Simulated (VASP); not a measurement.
# MnSb with r2SCAN + rVV10: from relaxation to properties, part 13 of 13

Aim: relax MnSb, then compute properties on the relaxed cell. The start is a cell from a database of measured crystal structures.

VASP 6.6.1, plane waves and PAW; the level of theory is named at each step.

Still holding for the runs below: The magnetic order is the lowest of the few collinear ones that converged above; longer or canted patterns were not tried. The k-mesh is coarse for a metal.

So far. Step 18 (Volume scan with r2SCAN + rVV10 (run 7)): The pressure falls from -2.41 to -3.33 GPa. The parabola predicted -2.66 GPa, +0.67 GPa off. Step 20 (Fit for r2SCAN + rVV10): The fit over cells of fixed shape and fractional positions puts the volume -0.78 % from the relaxed one. The relaxed cell has a = 4.128, c = 5.797 Å (conventional setting).

The database entry behind the starting cell differs from later determinations by our own check (a about 0.5 % long), so it need not match the best structure at ambient conditions.

## 21. Electric field gradients (r2SCAN + rVV10)

This step: r2SCAN with rVV10, spin-polarised from a ferromagnetic start; plane waves and PAW (Mn_pv, Sb) (VASP 6.6.1).

Field gradients probe how far the charge around each nucleus departs from cubic symmetry; LASPH keeps the non-spherical terms inside the spheres.

INCAR

```
SYSTEM = MnSb
PREC = Accurate
ENCUT = 400
EDIFF = 1E-07
NELM = 100
ISMEAR = 0
SIGMA = 0.05
LREAL = .FALSE.
ALGO = Normal
METAGGA = R2SCAN
LUSE_VDW = .TRUE.
IVDW_NL = 2
BPARAM = 11.95
CPARAM = 0.0093
LASPH = .TRUE.
NBANDS = 31
ISPIN = 2
MAGMOM = 3.799 3.799 -0.184 -0.184
LMAXMIX = 4
LORBIT = 11
LWAVE = .FALSE.
LCHARG = .FALSE.
KPAR = 8
LEFG = .TRUE.
```

POSCAR

```
MnSb
1.0
    4.1275446593      0.0000000000      0.0000000000
   -2.0637723296      3.5745585302      0.0000000000
    0.0000000000      0.0000000000      5.7966836512
Mn Sb
2 2
Direct
    0.0000000000      0.0000000000      0.0000000000
    0.0000000000      0.0000000000      0.5000000000
    0.3333333333      0.6666666667      0.2500000000
    0.6666666667      0.3333333333      0.7500000000
```

KPOINTS

```
Automatic mesh
0
Gamma
8 8 5
0 0 0
```

Potentials, in the order of the species: Mn_pv and Sb (PBE family, release 64).

Command:

```bash
$ mpirun -np 8 vasp_std
```

Output:

```text
[... set-up lines as in an earlier step ...]
 entering main loop
       N       E                     dE             d eps       ncg     rms          rms(c)
Total rVV10 correction in eV:      1.0035292    45.3024011
Total rVV10 correction in eV:      1.0035292    45.3024011
Total rVV10 correction in eV:      1.0035292    45.3024011
Total rVV10 correction in eV:      1.0035292    45.3024011
Total rVV10 correction in eV:      1.0035292    45.3024011
Total rVV10 correction in eV:      1.0035292    45.3024011
Total rVV10 correction in eV:      1.0035292    45.3024011
Total rVV10 correction in eV:      1.0035292    45.3024011
[... 5 cycles as in an earlier step ...]
Total rVV10 correction in eV:      0.9651294    45.3024040
Total rVV10 correction in eV:      0.9651294    45.3024040
Total rVV10 correction in eV:      0.9651294    45.3024040
Total rVV10 correction in eV:      0.9651294    45.3024040
Total rVV10 correction in eV:      0.9651294    45.3024040
Total rVV10 correction in eV:      0.9651294    45.3024040
Total rVV10 correction in eV:      0.9651294    45.3024040
Total rVV10 correction in eV:      0.9651294    45.3024040
[... 1 cycle as in an earlier step ...]
Total rVV10 correction in eV:      0.9784280    45.3024047
Total rVV10 correction in eV:      0.9784280    45.3024047
Total rVV10 correction in eV:      0.9784280    45.3024047
Total rVV10 correction in eV:      0.9784280    45.3024047
Total rVV10 correction in eV:      0.9784280    45.3024047
Total rVV10 correction in eV:      0.9784280    45.3024047
Total rVV10 correction in eV:      0.9784280    45.3024047
Total rVV10 correction in eV:      0.9784280    45.3024047
[... 1 cycle as in an earlier step ...]
Total rVV10 correction in eV:      0.9773779    45.3024044
Total rVV10 correction in eV:      0.9773779    45.3024044
Total rVV10 correction in eV:      0.9773779    45.3024044
Total rVV10 correction in eV:      0.9773779    45.3024044
Total rVV10 correction in eV:      0.9773779    45.3024044
Total rVV10 correction in eV:      0.9773779    45.3024044
Total rVV10 correction in eV:      0.9773779    45.3024044
Total rVV10 correction in eV:      0.9773779    45.3024044
[... 1 cycle as in an earlier step ...]
Total rVV10 correction in eV:      0.9762432    45.3024043
Total rVV10 correction in eV:      0.9762432    45.3024043
Total rVV10 correction in eV:      0.9762432    45.3024043
Total rVV10 correction in eV:      0.9762432    45.3024043
Total rVV10 correction in eV:      0.9762432    45.3024043
Total rVV10 correction in eV:      0.9762432    45.3024043
Total rVV10 correction in eV:      0.9762432    45.3024043
Total rVV10 correction in eV:      0.9762432    45.3024043
[... 1 cycle as in an earlier step ...]
Total rVV10 correction in eV:      0.9764151    45.3024043
Total rVV10 correction in eV:      0.9764151    45.3024043
Total rVV10 correction in eV:      0.9764151    45.3024043
Total rVV10 correction in eV:      0.9764151    45.3024043
Total rVV10 correction in eV:      0.9764151    45.3024043
Total rVV10 correction in eV:      0.9764151    45.3024043
Total rVV10 correction in eV:      0.9764151    45.3024043
Total rVV10 correction in eV:      0.9764151    45.3024043
[... 1 cycle as in an earlier step ...]
Total rVV10 correction in eV:      0.9764502    45.3024043
Total rVV10 correction in eV:      0.9764502    45.3024043
Total rVV10 correction in eV:      0.9764502    45.3024043
Total rVV10 correction in eV:      0.9764502    45.3024043
Total rVV10 correction in eV:      0.9764502    45.3024043
Total rVV10 correction in eV:      0.9764502    45.3024043
Total rVV10 correction in eV:      0.9764502    45.3024043
Total rVV10 correction in eV:      0.9764502    45.3024043
[... 1 cycle as in an earlier step ...]
Total rVV10 correction in eV:      0.9765270    45.3024043
Total rVV10 correction in eV:      0.9765270    45.3024043
Total rVV10 correction in eV:      0.9765270    45.3024043
Total rVV10 correction in eV:      0.9765270    45.3024043
Total rVV10 correction in eV:      0.9765270    45.3024043
Total rVV10 correction in eV:      0.9765270    45.3024043
Total rVV10 correction in eV:      0.9765270    45.3024043
Total rVV10 correction in eV:      0.9765270    45.3024043
[... 1 cycle as in an earlier step ...]
Total rVV10 correction in eV:      0.9766256    45.3024043
Total rVV10 correction in eV:      0.9766256    45.3024043
Total rVV10 correction in eV:      0.9766256    45.3024043
Total rVV10 correction in eV:      0.9766256    45.3024043
Total rVV10 correction in eV:      0.9766256    45.3024043
Total rVV10 correction in eV:      0.9766256    45.3024043
Total rVV10 correction in eV:      0.9766256    45.3024043
Total rVV10 correction in eV:      0.9766256    45.3024043
[... 1 cycle as in an earlier step ...]
Total rVV10 correction in eV:      0.9766647    45.3024043
Total rVV10 correction in eV:      0.9766647    45.3024043
Total rVV10 correction in eV:      0.9766647    45.3024043
Total rVV10 correction in eV:      0.9766647    45.3024043
Total rVV10 correction in eV:      0.9766647    45.3024043
Total rVV10 correction in eV:      0.9766647    45.3024043
Total rVV10 correction in eV:      0.9766647    45.3024043
Total rVV10 correction in eV:      0.9766647    45.3024043
[... 1 cycle as in an earlier step ...]
Total rVV10 correction in eV:      0.9766919    45.3024043
Total rVV10 correction in eV:      0.9766919    45.3024043
Total rVV10 correction in eV:      0.9766919    45.3024043
Total rVV10 correction in eV:      0.9766919    45.3024043
Total rVV10 correction in eV:      0.9766919    45.3024043
Total rVV10 correction in eV:      0.9766919    45.3024043
Total rVV10 correction in eV:      0.9766919    45.3024043
Total rVV10 correction in eV:      0.9766919    45.3024043
[... 1 cycle as in an earlier step ...]
Total rVV10 correction in eV:      0.9766999    45.3024043
Total rVV10 correction in eV:      0.9766999    45.3024043
Total rVV10 correction in eV:      0.9766999    45.3024043
Total rVV10 correction in eV:      0.9766999    45.3024043
Total rVV10 correction in eV:      0.9766999    45.3024043
Total rVV10 correction in eV:      0.9766999    45.3024043
Total rVV10 correction in eV:      0.9766999    45.3024043
Total rVV10 correction in eV:      0.9766999    45.3024043
DAV:  16    -0.810183063064E+02   -0.70099E-05   -0.87857E-07  4021   0.718E-03    0.707E-03
Total rVV10 correction in eV:      0.9767152    45.3024043
Total rVV10 correction in eV:      0.9767152    45.3024043
Total rVV10 correction in eV:      0.9767152    45.3024043
Total rVV10 correction in eV:      0.9767152    45.3024043
Total rVV10 correction in eV:      0.9767152    45.3024043
Total rVV10 correction in eV:      0.9767152    45.3024043
Total rVV10 correction in eV:      0.9767152    45.3024043
Total rVV10 correction in eV:      0.9767152    45.3024043
DAV:  17    -0.810183091895E+02   -0.28831E-05   -0.59360E-07  3951   0.437E-03    0.184E-03
Total rVV10 correction in eV:      0.9767172    45.3024043
Total rVV10 correction in eV:      0.9767172    45.3024043
Total rVV10 correction in eV:      0.9767172    45.3024043
Total rVV10 correction in eV:      0.9767172    45.3024043
Total rVV10 correction in eV:      0.9767172    45.3024043
Total rVV10 correction in eV:      0.9767172    45.3024043
Total rVV10 correction in eV:      0.9767172    45.3024043
Total rVV10 correction in eV:      0.9767172    45.3024043
DAV:  18    -0.810183121130E+02   -0.29235E-05   -0.63857E-08  2124   0.177E-03    0.434E-04
Total rVV10 correction in eV:      0.9767170    45.3024043
Total rVV10 correction in eV:      0.9767170    45.3024043
Total rVV10 correction in eV:      0.9767170    45.3024043
Total rVV10 correction in eV:      0.9767170    45.3024043
Total rVV10 correction in eV:      0.9767170    45.3024043
Total rVV10 correction in eV:      0.9767170    45.3024043
Total rVV10 correction in eV:      0.9767170    45.3024043
Total rVV10 correction in eV:      0.9767170    45.3024043
DAV:  19    -0.810183117383E+02    0.37472E-06   -0.73979E-09  1902   0.534E-04    0.290E-04
Total rVV10 correction in eV:      0.9767167    45.3024043
Total rVV10 correction in eV:      0.9767167    45.3024043
Total rVV10 correction in eV:      0.9767167    45.3024043
Total rVV10 correction in eV:      0.9767167    45.3024043
Total rVV10 correction in eV:      0.9767167    45.3024043
Total rVV10 correction in eV:      0.9767167    45.3024043
Total rVV10 correction in eV:      0.9767167    45.3024043
Total rVV10 correction in eV:      0.9767167    45.3024043
DAV:  20    -0.810183115227E+02    0.21556E-06   -0.18302E-09  1895   0.312E-04    0.107E-04
Total rVV10 correction in eV:      0.9767166    45.3024043
Total rVV10 correction in eV:      0.9767166    45.3024043
Total rVV10 correction in eV:      0.9767166    45.3024043
Total rVV10 correction in eV:      0.9767166    45.3024043
Total rVV10 correction in eV:      0.9767166    45.3024043
Total rVV10 correction in eV:      0.9767166    45.3024043
Total rVV10 correction in eV:      0.9767166    45.3024043
Total rVV10 correction in eV:      0.9767166    45.3024043
DAV:  21    -0.810183115032E+02    0.19564E-07   -0.48524E-10  1902   0.148E-04
Total rVV10 correction in eV:      0.9767165    45.3024043
Total rVV10 correction in eV:      0.9767165    45.3024043
Total rVV10 correction in eV:      0.9767165    45.3024043
Total rVV10 correction in eV:      0.9767165    45.3024043
Total rVV10 correction in eV:      0.9767165    45.3024043
Total rVV10 correction in eV:      0.9767165    45.3024043
Total rVV10 correction in eV:      0.9767165    45.3024043
Total rVV10 correction in eV:      0.9767165    45.3024043
Total rVV10 correction in eV:      0.9767166    45.3024043
Total rVV10 correction in eV:      0.9767166    45.3024043
Total rVV10 correction in eV:      0.9767166    45.3024043
Total rVV10 correction in eV:      0.9767166    45.3024043
Total rVV10 correction in eV:      0.9767166    45.3024043
Total rVV10 correction in eV:      0.9767166    45.3024043
Total rVV10 correction in eV:      0.9767166    45.3024043
Total rVV10 correction in eV:      0.9767166    45.3024043
ion   1
     0.0000000     0.0000000    -0.0000000     3.5697026    -0.0000000     0.0000000
     0.0000442     0.0000000    -0.0000000     3.5697026    -0.0000000     0.0000000
     0.0000608     0.0000000    -0.0000000     3.5697025    -0.0000000     0.0000000
     0.0000838     0.0000000    -0.0000000     3.5697025    -0.0000000     0.0000000
     0.0001154     0.0000000    -0.0000000     3.5697024    -0.0000000     0.0000000

     0.0000000     0.0000002    -0.0000000    24.0062309    -0.0000000     0.0000000
     0.0000442     0.0000002    -0.0000000    24.0060860    -0.0000000     0.0000000
     0.0000608     0.0000002    -0.0000000    24.0060030    -0.0000000     0.0000000
     0.0000838     0.0000002    -0.0000000    24.0058675    -0.0000000     0.0000000
     0.0001154     0.0000002    -0.0000000    24.0056478    -0.0000000     0.0000000

ion   2
     0.0000000     0.0000000     0.0000000     3.5697026     0.0000000     0.0000000
     0.0000442     0.0000000     0.0000000     3.5697026     0.0000000     0.0000000
     0.0000608     0.0000000     0.0000000     3.5697025     0.0000000     0.0000000
     0.0000838     0.0000000     0.0000000     3.5697025     0.0000000     0.0000000
     0.0001154     0.0000000     0.0000000     3.5697024     0.0000000     0.0000000

     0.0000000     0.0000002     0.0000000    24.0062309     0.0000000     0.0000000
     0.0000442     0.0000002     0.0000000    24.0060860     0.0000000     0.0000000
     0.0000608     0.0000002     0.0000000    24.0060030     0.0000000     0.0000000
     0.0000838     0.0000002     0.0000000    24.0058675     0.0000000     0.0000000
     0.0001154     0.0000002     0.0000000    24.0056478     0.0000000     0.0000000

ion   3
     0.0000000     0.0000000     0.0000000    -0.3829990     0.0000000     0.0000000
     0.0000576     0.0000000     0.0000000    -0.3829990     0.0000000     0.0000000
     0.0000793     0.0000000     0.0000000    -0.3829990     0.0000000     0.0000000
     0.0001092     0.0000000     0.0000000    -0.3829990     0.0000000     0.0000000
     0.0001504     0.0000000     0.0000000    -0.3829990     0.0000000     0.0000000

     0.0000000     0.0000000     0.0000000   -28.3436432     0.0000000     0.0000000
     0.0000576     0.0000000     0.0000000   -28.3377564     0.0000000     0.0000000
     0.0000793     0.0000000     0.0000000   -28.3346111     0.0000000     0.0000000
     0.0001092     0.0000000     0.0000000   -28.3295983     0.0000000     0.0000000
     0.0001504     0.0000000     0.0000000   -28.3216424     0.0000000     0.0000000

ion   4
     0.0000000     0.0000000     0.0000000    -0.3829990     0.0000000     0.0000000
     0.0000576     0.0000000     0.0000000    -0.3829990     0.0000000     0.0000000
     0.0000793     0.0000000     0.0000000    -0.3829990     0.0000000     0.0000000
     0.0001092     0.0000000     0.0000000    -0.3829990     0.0000000     0.0000000
     0.0001504     0.0000000     0.0000000    -0.3829990     0.0000000     0.0000000

     0.0000000     0.0000000     0.0000000   -28.3436432     0.0000000     0.0000000
     0.0000576     0.0000000     0.0000000   -28.3377564     0.0000000     0.0000000
     0.0000793     0.0000000     0.0000000   -28.3346111     0.0000000     0.0000000
     0.0001092     0.0000000     0.0000000   -28.3295983     0.0000000     0.0000000
     0.0001504     0.0000000     0.0000000   -28.3216424     0.0000000     0.0000000

   1 F= -.81018312E+02 E0= -.81017086E+02  d E =-.245188E-02  mag=     7.3192
```

The job ended after 4.5 min (8 MPI ranks of Intel Xeon Platinum 8175M at 2.50GHz (Skylake/Cascade Lake), shared host; peak memory 3.2 GiB).

OUTCAR, selected parts (step 21):

```text
   NELECT =      36.0000    total number of electrons

 E-fermi :   7.8999

 k-point     2 :       0.1250    0.0000    0.0000
  band No.  band energies     occupation
    ...
     17       4.9669      1.00000
     18       4.9954      1.00000
     19       6.3100      1.00000
     20       6.9698      1.00000
     21       7.6830      1.00000
     22       9.0575      0.00000
     23      10.2455      0.00000
     24      10.4529      0.00000
     25      12.1239      0.00000
     26      13.0517      0.00000
    ...

 k-point     3 :       0.2500    0.0000    0.0000
  band No.  band energies     occupation
    ...
     18       4.9933      1.00000
     19       5.3958      1.00000
     20       6.1706      1.00000
     21       6.7013      1.00000
     22       7.8910      0.59879
     23       9.6949      0.00000
     24      10.5921      0.00000
     25      11.8247      0.00000
     26      12.9188      0.00000
     27      13.1796      0.00000
    ...

  Total       -0.3453916     -0.3453916     -0.6412851     -0.0000000      0.0000000      0.0000000
  in kB       -6.4703624     -6.4703624    -12.0134563     -0.0000000      0.0000000      0.0000000
  external PRESSURE =      -8.3180603 kB  Pullay stress =       0.0000000 kB

 POSITION                                       TOTAL-FORCE (eV/Angst)
 -----------------------------------------------------------------------------------
      0.00000      0.00000      0.00000        -0.000000      0.000000     -0.000000
      0.00000      0.00000      2.89834        -0.000000      0.000000     -0.000000
     -0.00000      2.38304      1.44917         0.000000     -0.000000      0.000000
      2.06377      1.19152      4.34751        -0.000000      0.000000      0.000000
 -----------------------------------------------------------------------------------
    total drift:                               -0.000000      0.000000     -0.000000

  FREE ENERGIE OF THE ION-ELECTRON SYSTEM (eV)
  ---------------------------------------------------
  free  energy   TOTEN  =       -81.0183115032 eV

  energy  without entropy=      -81.0158596251  energy(sigma->0) =      -81.01708556

 Electric field gradients after diagonalization (V/A^2)
 (convention: |V_zz| > |V_xx| > |V_yy|)
----------------------------------------------------------------------
 ion       V_xx      V_yy      V_zz     asymmetry (V_yy - V_xx)/ V_zz
----------------------------------------------------------------------
   1      15.042    15.040   -30.082       0.000
   2      15.042    15.040   -30.082       0.000
   3     -17.669   -17.669    35.338       0.000
   4     -17.669   -17.669    35.338       0.000
----------------------------------------------------------------------

[... 16 parts as in an earlier step ...]

[... 7 further parts left out ...]
```

Numbers from this step:

```
SCF cycles                                        : 21
free energy (TOTEN)                               : -81.0183 eV
energy at zero smearing                           : -81.0171 eV
Fermi energy                                      : 7.900 eV
pressure                                          : -0.8318 GPa
moment of the cell, from the last line of the log : 7.319 μB
```

Spin moment in the PAW sphere by atom:

```
atom  spin moment in the PAW sphere (μB)
 Mn1                                3.80
 Mn2                                3.80
 Sb3                               -0.18
 Sb4                               -0.18
```

Electric field gradients, by row:

```
atom  Vxx (V/Å²)  Vyy (V/Å²)  Vzz (V/Å²)  asymmetry
 Mn1       15.04       15.04      -30.08          0
 Mn2       15.04       15.04      -30.08          0
 Sb3      -17.67      -17.67       35.34          0
 Sb4      -17.67      -17.67       35.34          0
```

At these settings, which differ from those of the relaxation, the cell is under a tension of 0.8 GPa.

## 22. Results

| Quantity | Value |
| --- | --- |
| relaxed volume | 21.38 Å³/atom |
| relaxed conventional cell a, b, c | 4.128, 4.128, 5.797 Å; angles 90.0, 90.0, 120.0° |
| space group after relaxing, within 0.02 Å | P6_3/mmc (No. 194) |
| moment of the cell (11×11×7 mesh) | 7.42 μB |
| largest site moment (11×11×7 mesh) | 3.83 μB on Mn1 |
| band gap | none, a metal |
| DOS at the Fermi level | 1.55 states/eV/cell |
| largest field gradient Vzz | 35.34 V/Å² on Sb3 |

With r2SCAN + rVV10, MnSb relaxes to 21.38 Å³/atom in space group P6_3/mmc, comes out as a metal and keeps moments of up to 3.83 μB (11×11×7 mesh). Against the listed cell the volume lies -0.8 % (a -0.5 %, c +0.3 %). Of 5 collinear starts at r2SCAN + rVV10, the lowest ends ferromagnetic. Bands along the symmetry lines (r2SCAN + rVV10), spin up: Of the bands kept, 5 cross the Fermi level on this path. Bands along the symmetry lines (r2SCAN + rVV10), spin down: Of the bands kept, 3 cross the Fermi level on this path. Spin-orbit coupling is left out, and with elements this heavy it would split and shift bands near the Fermi level. The k-sampling is coarse for a metal, so the Fermi level, moments, pressures and the shape of the cell carry errors. Only a few collinear orders were tried, on the cell as listed. No search among competing phases was made, and a listed structure need not be the one stable at ambient conditions. All values are for a static lattice at zero temperature.

[Lines on the potential files, build, host, timing and source positions are cut from VASP's logs without a mark.]

[Logs are printed without paths, hosts, clocks, repeated set-up lines and the standing remarks that a program may print on its own settings, such as how far it seeks lower states.]

[Hosts, paths, dates, database ids (printed as entryN), source tags and the programs' standing remarks are cut or masked in the printed files.]

[A measured line is paired with the nearest computed mode of its activity, which favours agreement.]

[In band tables of VASP the shares of atoms and orbitals are scaled to a sum of 1 inside the atoms' spheres.]
